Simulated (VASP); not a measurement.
# FeGe with PBE + D3 + U: from relaxation to properties, part 3 of 5

What structure and properties does PBE + D3 + U give FeGe, and how near are they to the measured ones? The start is a cell from a database of measured crystal structures.

VASP 6.6.1; PBE with D3, DFT+U (Fe d 6.2 eV), spin-polarised from a ferromagnetic start; plane waves and PAW (Ge_d, Fe).

Still holding for the runs below: The magnetic state follows from one typed start and may not be the lowest. The k-mesh is coarse for a metal. A U on the itinerant d states of such a compound is hard to justify; it moves the bands at the Fermi level and favours large moments.

So far. Step 2 (Full relaxation (PBE + D3 + U)): It ends with a largest force of 0.003 eV/Å and a pressure of 0.06 GPa. The volume lies +29.9 % from that of the database's start. That is far more than a functional's usual error. The relaxed cell has a = 5.116 Å (conventional setting).

The database entry behind the starting cell differs from later determinations by our own check (about 0.2 % short), so it need not match the best structure at ambient conditions.

## (3) Second relaxation

A relaxation keeps the plane waves of the cell it began with, so it is repeated from the new cell, on a basis made for it.

INCAR

```
SYSTEM = FeGe
PREC = Accurate
ENCUT = 410
EDIFF = 1E-06
NELM = 100
ISMEAR = -1
SIGMA = 0.05
LREAL = .FALSE.
ALGO = Normal
GGA = PE
IVDW = 11
NBANDS = 58
ISPIN = 2
MAGMOM = 0 0 0 0 3 3 3 3
LDAU = .TRUE.
LDAUTYPE = 2
LDAUL = -1 2
LDAUU = 0 6.2
LDAUJ = 0 0
LDAUPRINT = 1
LASPH = .TRUE.
LMAXMIX = 4
LORBIT = 11
LWAVE = .FALSE.
LCHARG = .FALSE.
KPAR = 4
IBRION = 2
NSW = 60
ISIF = 3
EDIFFG = -0.01
```

POSCAR

```
FeGe
1.0
    5.1158878280      0.0000000000      0.0000000000
    0.0000000000      5.1158878280      0.0000000000
    0.0000000000      0.0000000000      5.1158878280
Ge Fe
4 4
Direct
    0.1508306556      0.3491693444      0.6508306556
    0.3491693444      0.6508306556      0.1508306556
    0.6508306556      0.1508306556      0.3491693444
    0.8491693444      0.8491693444      0.8491693444
    0.8532422822      0.6467577178      0.3532422822
    0.6467577178      0.3532422822      0.8532422822
    0.3532422822      0.8532422822      0.6467577178
    0.1467577178      0.1467577178      0.1467577178
```

KPOINTS

```
Automatic mesh
0
Gamma
5 5 5
0 0 0
```

The projector-augmented-wave data sets are Ge_d and Fe (PBE family, release 64).

On the command line:

```sh
$ mpirun -np 4 vasp_std
```

Log:

```text
[... set-up lines as in an earlier step ...]
 entering main loop
       N       E                     dE             d eps       ncg     rms          rms(c)
DAV:   1     0.922664553504E+03    0.92266E+03   -0.32577E+04  2968   0.329E+03
DAV:   2     0.158663582159E+03   -0.76400E+03   -0.72543E+03  2552   0.844E+02
DAV:   3    -0.199744587221E+02   -0.17864E+03   -0.16800E+03  2554   0.237E+02
DAV:   4    -0.354135040825E+02   -0.15439E+02   -0.15048E+02  3104   0.785E+01
DAV:   5    -0.358523181519E+02   -0.43881E+00   -0.43692E+00  3014   0.143E+01    0.286E+01
DAV:   6    -0.340619885048E+02    0.17903E+01   -0.84212E+01  2894   0.853E+01    0.415E+01
DAV:   7    -0.324405007501E+02    0.16215E+01   -0.17450E+01  2722   0.399E+01    0.118E+01
DAV:   8    -0.326064086280E+02   -0.16591E+00   -0.18325E+00  3200   0.869E+00    0.480E+00
DAV:   9    -0.327032562544E+02   -0.96848E-01   -0.59779E-01  3218   0.596E+00    0.285E+00
DAV:  10    -0.328080736114E+02   -0.10482E+00   -0.18247E-01  2966   0.206E+00    0.225E+00
DAV:  11    -0.329664130255E+02   -0.15834E+00   -0.20077E-01  3264   0.236E+00    0.188E+00
DAV:  12    -0.329859362020E+02   -0.19523E-01   -0.34078E-02  2736   0.101E+00    0.176E+00
DAV:  13    -0.329310316783E+02    0.54905E-01   -0.15494E-02  3328   0.722E-01    0.168E+00
DAV:  14    -0.322863937983E+02    0.64464E+00   -0.25475E+00  3478   0.865E+00    0.299E+00
DAV:  15    -0.323933205045E+02   -0.10693E+00   -0.30644E+00  3756   0.688E+00    0.617E+00
DAV:  16    -0.325347672730E+02   -0.14145E+00   -0.29240E-01  2866   0.402E+00    0.488E+00
DAV:  17    -0.325294970051E+02    0.52703E-02   -0.37825E-02  2854   0.126E+00    0.479E+00
DAV:  18    -0.325240545389E+02    0.54425E-02   -0.42624E-04  3158   0.124E-01    0.480E+00
DAV:  19    -0.325710080778E+02   -0.46954E-01   -0.16518E-02  3446   0.691E-01    0.555E+00
DAV:  20    -0.325807067811E+02   -0.96987E-02   -0.31228E-03  3350   0.352E-01    0.561E+00
DAV:  21    -0.325535074578E+02    0.27199E-01   -0.30091E-02  3590   0.859E-01    0.504E+00
DAV:  22    -0.324727091117E+02    0.80798E-01   -0.69461E-02  3464   0.142E+00    0.426E+00
DAV:  23    -0.324856424169E+02   -0.12933E-01   -0.48381E-03  2612   0.379E-01    0.428E+00
DAV:  24    -0.324805383221E+02    0.51041E-02   -0.15000E-03  3538   0.282E-01    0.438E+00
DAV:  25    -0.324410043856E+02    0.39534E-01   -0.20831E-02  3522   0.857E-01    0.416E+00
DAV:  26    -0.323264529665E+02    0.11455E+00   -0.24295E-01  3660   0.330E+00    0.644E+00
DAV:  27    -0.323372487876E+02   -0.10796E-01   -0.30548E-02  2912   0.876E-01    0.631E+00
DAV:  28    -0.323385569493E+02   -0.13082E-02   -0.16601E-03  2972   0.265E-01    0.630E+00
DAV:  29    -0.323411436378E+02   -0.25867E-02   -0.14927E-04  2714   0.749E-02    0.632E+00
DAV:  30    -0.323472745906E+02   -0.61310E-02   -0.11622E-02  3322   0.808E-01    0.700E+00
[...]
DAV:  89    -0.323962130884E+02   -0.47935E-03   -0.15377E-03  2282   0.166E-01    0.168E-01
DAV:  90    -0.323964428801E+02   -0.22979E-03   -0.25638E-04  2704   0.603E-02    0.172E-01
DAV:  91    -0.323965972296E+02   -0.15435E-03   -0.12051E-04  2766   0.497E-02    0.179E-01
DAV:  92    -0.323964139776E+02    0.18325E-03   -0.99326E-05  2826   0.630E-02    0.179E-01
DAV:  93    -0.323965251292E+02   -0.11115E-03   -0.47314E-05  2924   0.466E-02    0.188E-01
DAV:  94    -0.323969874565E+02   -0.46233E-03   -0.72108E-04  2918   0.140E-01    0.200E-01
DAV:  95    -0.323964945668E+02    0.49289E-03   -0.71851E-04  2994   0.168E-01    0.191E-01
DAV:  96    -0.323959074099E+02    0.58716E-03   -0.12500E-03  2930   0.178E-01    0.182E-01
DAV:  97    -0.323953206632E+02    0.58675E-03   -0.17301E-03  2974   0.197E-01    0.168E-01
DAV:  98    -0.323945306184E+02    0.79004E-03   -0.32006E-03  2940   0.269E-01    0.156E-01
DAV:  99    -0.323932638411E+02    0.12668E-02   -0.11850E-02  3266   0.519E-01    0.132E-01
DAV: 100    -0.323929039197E+02    0.35992E-03   -0.44940E-03  3172   0.285E-01
 -----------------------------------------------------------------------------
|                                                                             |
|           W    W    AA    RRRRR   N    N  II  N    N   GGGG   !!!           |
|           W    W   A  A   R    R  NN   N  II  NN   N  G    G  !!!           |
|           W    W  A    A  R    R  N N  N  II  N N  N  G       !!!           |
|           W WW W  AAAAAA  RRRRR   N  N N  II  N  N N  G  GGG   !            |
|           WW  WW  A    A  R   R   N   NN  II  N   NN  G    G                |
|           W    W  A    A  R    R  N    N  II  N    N   GGGG   !!!           |
|                                                                             |
|     The electronic self-consistency was not achieved in the given           |
|     number of steps (NELM). The forces and other quantities evaluated       |
|     might not be reliable so examine the results carefully. If you find     |
|     spurious results, we suggest increasing NELM, if you were close to      |
|     convergence or switching to a different ALGO or adjusting the           |
|     density mixing parameters otherwise.                                    |
|                                                                             |
 -----------------------------------------------------------------------------

   1 F= -.34937826E+02 E0= -.34918717E+02  d E =-.349378E+02  mag=    13.0041
 curvature:   0.00 expect dE= 0.000E+00 dE for cont linesearch  0.000E+00
 trial: gam= 0.00000 g(F)=  0.200E-01 g(S)=  0.419E+00 ort = 0.000E+00 (trialstep = 0.100E+01)
 search vector abs. value=  0.439E+00
 bond charge predicted
       N       E                     dE             d eps       ncg     rms          rms(c)
DAV:   1    -0.394143586762E+02   -0.70211E+01   -0.10541E+02  2804   0.102E+02    0.189E+01
DAV:   2    -0.340169139410E+02    0.53974E+01   -0.20587E+01  2746   0.564E+01    0.155E+01
DAV:   3    -0.331280484825E+02    0.88887E+00   -0.29001E+00  2906   0.220E+01    0.752E+00
DAV:   4    -0.328407028515E+02    0.28735E+00   -0.11408E+00  3436   0.738E+00    0.368E+00
DAV:   5    -0.327253870841E+02    0.11532E+00   -0.51833E-01  3516   0.577E+00    0.150E+00
DAV:   6    -0.328382112098E+02   -0.11282E+00   -0.29357E-01  3566   0.263E+00    0.126E+00
DAV:   7    -0.329722539911E+02   -0.13404E+00   -0.19202E-01  3474   0.203E+00    0.124E+00
DAV:   8    -0.330587899742E+02   -0.86536E-01   -0.70510E-02  3212   0.117E+00    0.124E+00
DAV:   9    -0.330638006672E+02   -0.50107E-02   -0.79912E-03  2608   0.526E-01    0.124E+00
DAV:  10    -0.330624902090E+02    0.13105E-02   -0.93991E-05  2986   0.737E-02    0.123E+00
DAV:  11    -0.330594065492E+02    0.30837E-02   -0.20040E-03  3496   0.350E-01    0.128E+00
DAV:  12    -0.326072732877E+02    0.45213E+00   -0.11400E+00  3554   0.619E+00    0.468E+00
DAV:  13    -0.326744138467E+02   -0.67141E-01   -0.73987E+00  3434   0.957E+00    0.808E+00
DAV:  14    -0.327026402771E+02   -0.28226E-01   -0.45544E-01  2606   0.435E+00    0.830E+00
DAV:  15    -0.326286858512E+02    0.73954E-01   -0.11614E-02  3300   0.622E-01    0.844E+00
DAV:  16    -0.328150843780E+02   -0.18640E+00   -0.87998E-02  3608   0.119E+00    0.866E+00
DAV:  17    -0.323868216389E+02    0.42826E+00   -0.88583E-01  3556   0.390E+00    0.615E+00
DAV:  18    -0.324900787062E+02   -0.10326E+00   -0.37190E-01  3178   0.339E+00    0.253E+00
DAV:  19    -0.325175342322E+02   -0.27456E-01   -0.35039E-02  2606   0.122E+00    0.256E+00
DAV:  20    -0.326116929546E+02   -0.94159E-01   -0.70738E-01  3582   0.266E+00    0.371E+00
DAV:  21    -0.328732473579E+02   -0.26155E+00   -0.56834E-01  3536   0.232E+00    0.554E+00
DAV:  22    -0.328762345641E+02   -0.29872E-02   -0.24393E-02  2864   0.937E-01    0.541E+00
DAV:  23    -0.328340474885E+02    0.42187E-01   -0.79006E-03  3450   0.630E-01    0.503E+00
DAV:  24    -0.326104696265E+02    0.22358E+00   -0.42692E-01  3410   0.475E+00    0.322E+00
DAV:  25    -0.326517937917E+02   -0.41324E-01   -0.16133E-01  3046   0.261E+00    0.387E+00
DAV:  26    -0.325619405961E+02    0.89853E-01   -0.11963E-01  3376   0.158E+00    0.430E+00
DAV:  27    -0.326202891723E+02   -0.58349E-01   -0.82641E-02  3196   0.180E+00    0.396E+00
DAV:  28    -0.325678933636E+02    0.52396E-01   -0.22047E-01  3388   0.279E+00    0.316E+00
DAV:  29    -0.325724195344E+02   -0.45262E-02   -0.16584E-02  2618   0.851E-01    0.314E+00
DAV:  30    -0.325990620827E+02   -0.26643E-01   -0.35242E-02  3148   0.144E+00    0.330E+00
[...]
DAV:  89    -0.324334893363E+02   -0.39569E-03   -0.28910E-04  2340   0.958E-02    0.103E+00
DAV:  90    -0.324337456146E+02   -0.25628E-03   -0.35175E-05  2652   0.255E-02    0.103E+00
DAV:  91    -0.324327840789E+02    0.96154E-03   -0.16778E-04  2972   0.850E-02    0.103E+00
DAV:  92    -0.324296444110E+02    0.31397E-02   -0.12079E-02  3552   0.399E-01    0.879E-01
DAV:  93    -0.324274242554E+02    0.22202E-02   -0.37058E-03  3358   0.362E-01    0.876E-01
DAV:  94    -0.324271095321E+02    0.31472E-03   -0.57518E-04  2530   0.118E-01    0.874E-01
DAV:  95    -0.324269094173E+02    0.20011E-03   -0.55581E-05  2456   0.437E-02    0.872E-01
DAV:  96    -0.324287240913E+02   -0.18147E-02   -0.46167E-03  3236   0.313E-01    0.812E-01
DAV:  97    -0.324334217277E+02   -0.46976E-02   -0.11531E-02  3248   0.545E-01    0.984E-01
DAV:  98    -0.324334402255E+02   -0.18498E-04   -0.22715E-03  3232   0.321E-01    0.924E-01
DAV:  99    -0.324337227387E+02   -0.28251E-03   -0.49224E-04  2946   0.147E-01    0.945E-01
DAV: 100    -0.324341769407E+02   -0.45420E-03   -0.56069E-03  3396   0.404E-01
 -----------------------------------------------------------------------------
|                                                                             |
|           W    W    AA    RRRRR   N    N  II  N    N   GGGG   !!!           |
|           W    W   A  A   R    R  NN   N  II  NN   N  G    G  !!!           |
|           W    W  A    A  R    R  N N  N  II  N N  N  G       !!!           |
|           W WW W  AAAAAA  RRRRR   N  N N  II  N  N N  G  GGG   !            |
|           WW  WW  A    A  R   R   N   NN  II  N   NN  G    G                |
|           W    W  A    A  R    R  N    N  II  N    N   GGGG   !!!           |
|                                                                             |
|     The electronic self-consistency was not achieved in the given           |
|     number of steps (NELM). The forces and other quantities evaluated       |
|     might not be reliable so examine the results carefully. If you find     |
|     spurious results, we suggest increasing NELM, if you were close to      |
|     convergence or switching to a different ALGO or adjusting the           |
|     density mixing parameters otherwise.                                    |
|                                                                             |
 -----------------------------------------------------------------------------

   2 F= -.34479187E+02 E0= -.34441264E+02  d E =0.458639E+00  mag=    12.6085
[... from here on, the cycles between the ionic steps are left out ...]
   3 F= -.36293390E+02 E0= -.36270560E+02  d E =-.135556E+01  mag=    12.8558
   4 F= -.36304553E+02 E0= -.36281678E+02  d E =-.136673E+01  mag=    12.9488
   5 F= -.36312277E+02 E0= -.36289927E+02  d E =-.137445E+01  mag=    13.0716
   6 F= -.36312432E+02 E0= -.36290156E+02  d E =-.137461E+01  mag=    13.0855
   7 F= -.36399932E+02 E0= -.36377967E+02  d E =-.146211E+01  mag=    13.1510
   8 F= -.37015057E+02 E0= -.36993311E+02  d E =-.207723E+01  mag=    13.2058
   9 F= -.37015346E+02 E0= -.36993604E+02  d E =-.207752E+01  mag=    13.2068
  10 F= -.37015626E+02 E0= -.36993892E+02  d E =-.207780E+01  mag=    13.2087
  11 F= -.37015680E+02 E0= -.36993948E+02  d E =-.207785E+01  mag=    13.2095
  12 F= -.37015695E+02 E0= -.36993965E+02  d E =-.207787E+01  mag=    13.2100
  13 F= -.37015699E+02 E0= -.36993970E+02  d E =-.207787E+01  mag=    13.2102
 curvature:  -0.01 expect dE=-0.162E-05 dE for cont linesearch -0.149E-05
 ZBRENT: bisectioning
 opt :   0.0002  next Energy=   -37.015700 (dE=-0.208E+01)
 bond charge predicted
       N       E                     dE             d eps       ncg     rms          rms(c)
DAV:   1    -0.344707110686E+02   -0.21943E-04   -0.48560E-06  2432   0.245E-02    0.490E-03
DAV:   2    -0.344707105936E+02    0.47501E-06   -0.83493E-07  1312   0.120E-02
  14 F= -.37015700E+02 E0= -.36993972E+02  d E =-.207787E+01  mag=    13.2102
 curvature:  -0.01 expect dE=-0.776E-06 dE for cont linesearch -0.696E-06
 trial: gam= 0.00000 g(F)=  0.156E-05 g(S)=  0.759E-04 ort =-0.552E-02 (trialstep = 0.800E+00)
 search vector abs. value=  0.775E-04
 reached required accuracy - stopping structural energy minimisation
```

Run time: 10 min. Hardware: 4 MPI ranks of Intel Xeon 6975P-C (Granite Rapids), shared host; peak memory 1.3 GiB.

(Part 3 of 5 ends here.)

[Lines on the potential files, build, host, timing and source positions are cut from VASP's logs without a mark.]

[Logs are printed without paths, hosts, clocks, repeated set-up lines and the standing remarks that a program may print on its own settings, such as how far it seeks lower states.]

[Hosts, paths, dates, database ids (printed as entryN), source tags and the programs' standing remarks are cut or masked in the printed files.]

[A measured line is paired with the nearest computed mode of its activity, which favours agreement.]

[In band tables of VASP the shares of atoms and orbitals are scaled to a sum of 1 inside the atoms' spheres.]
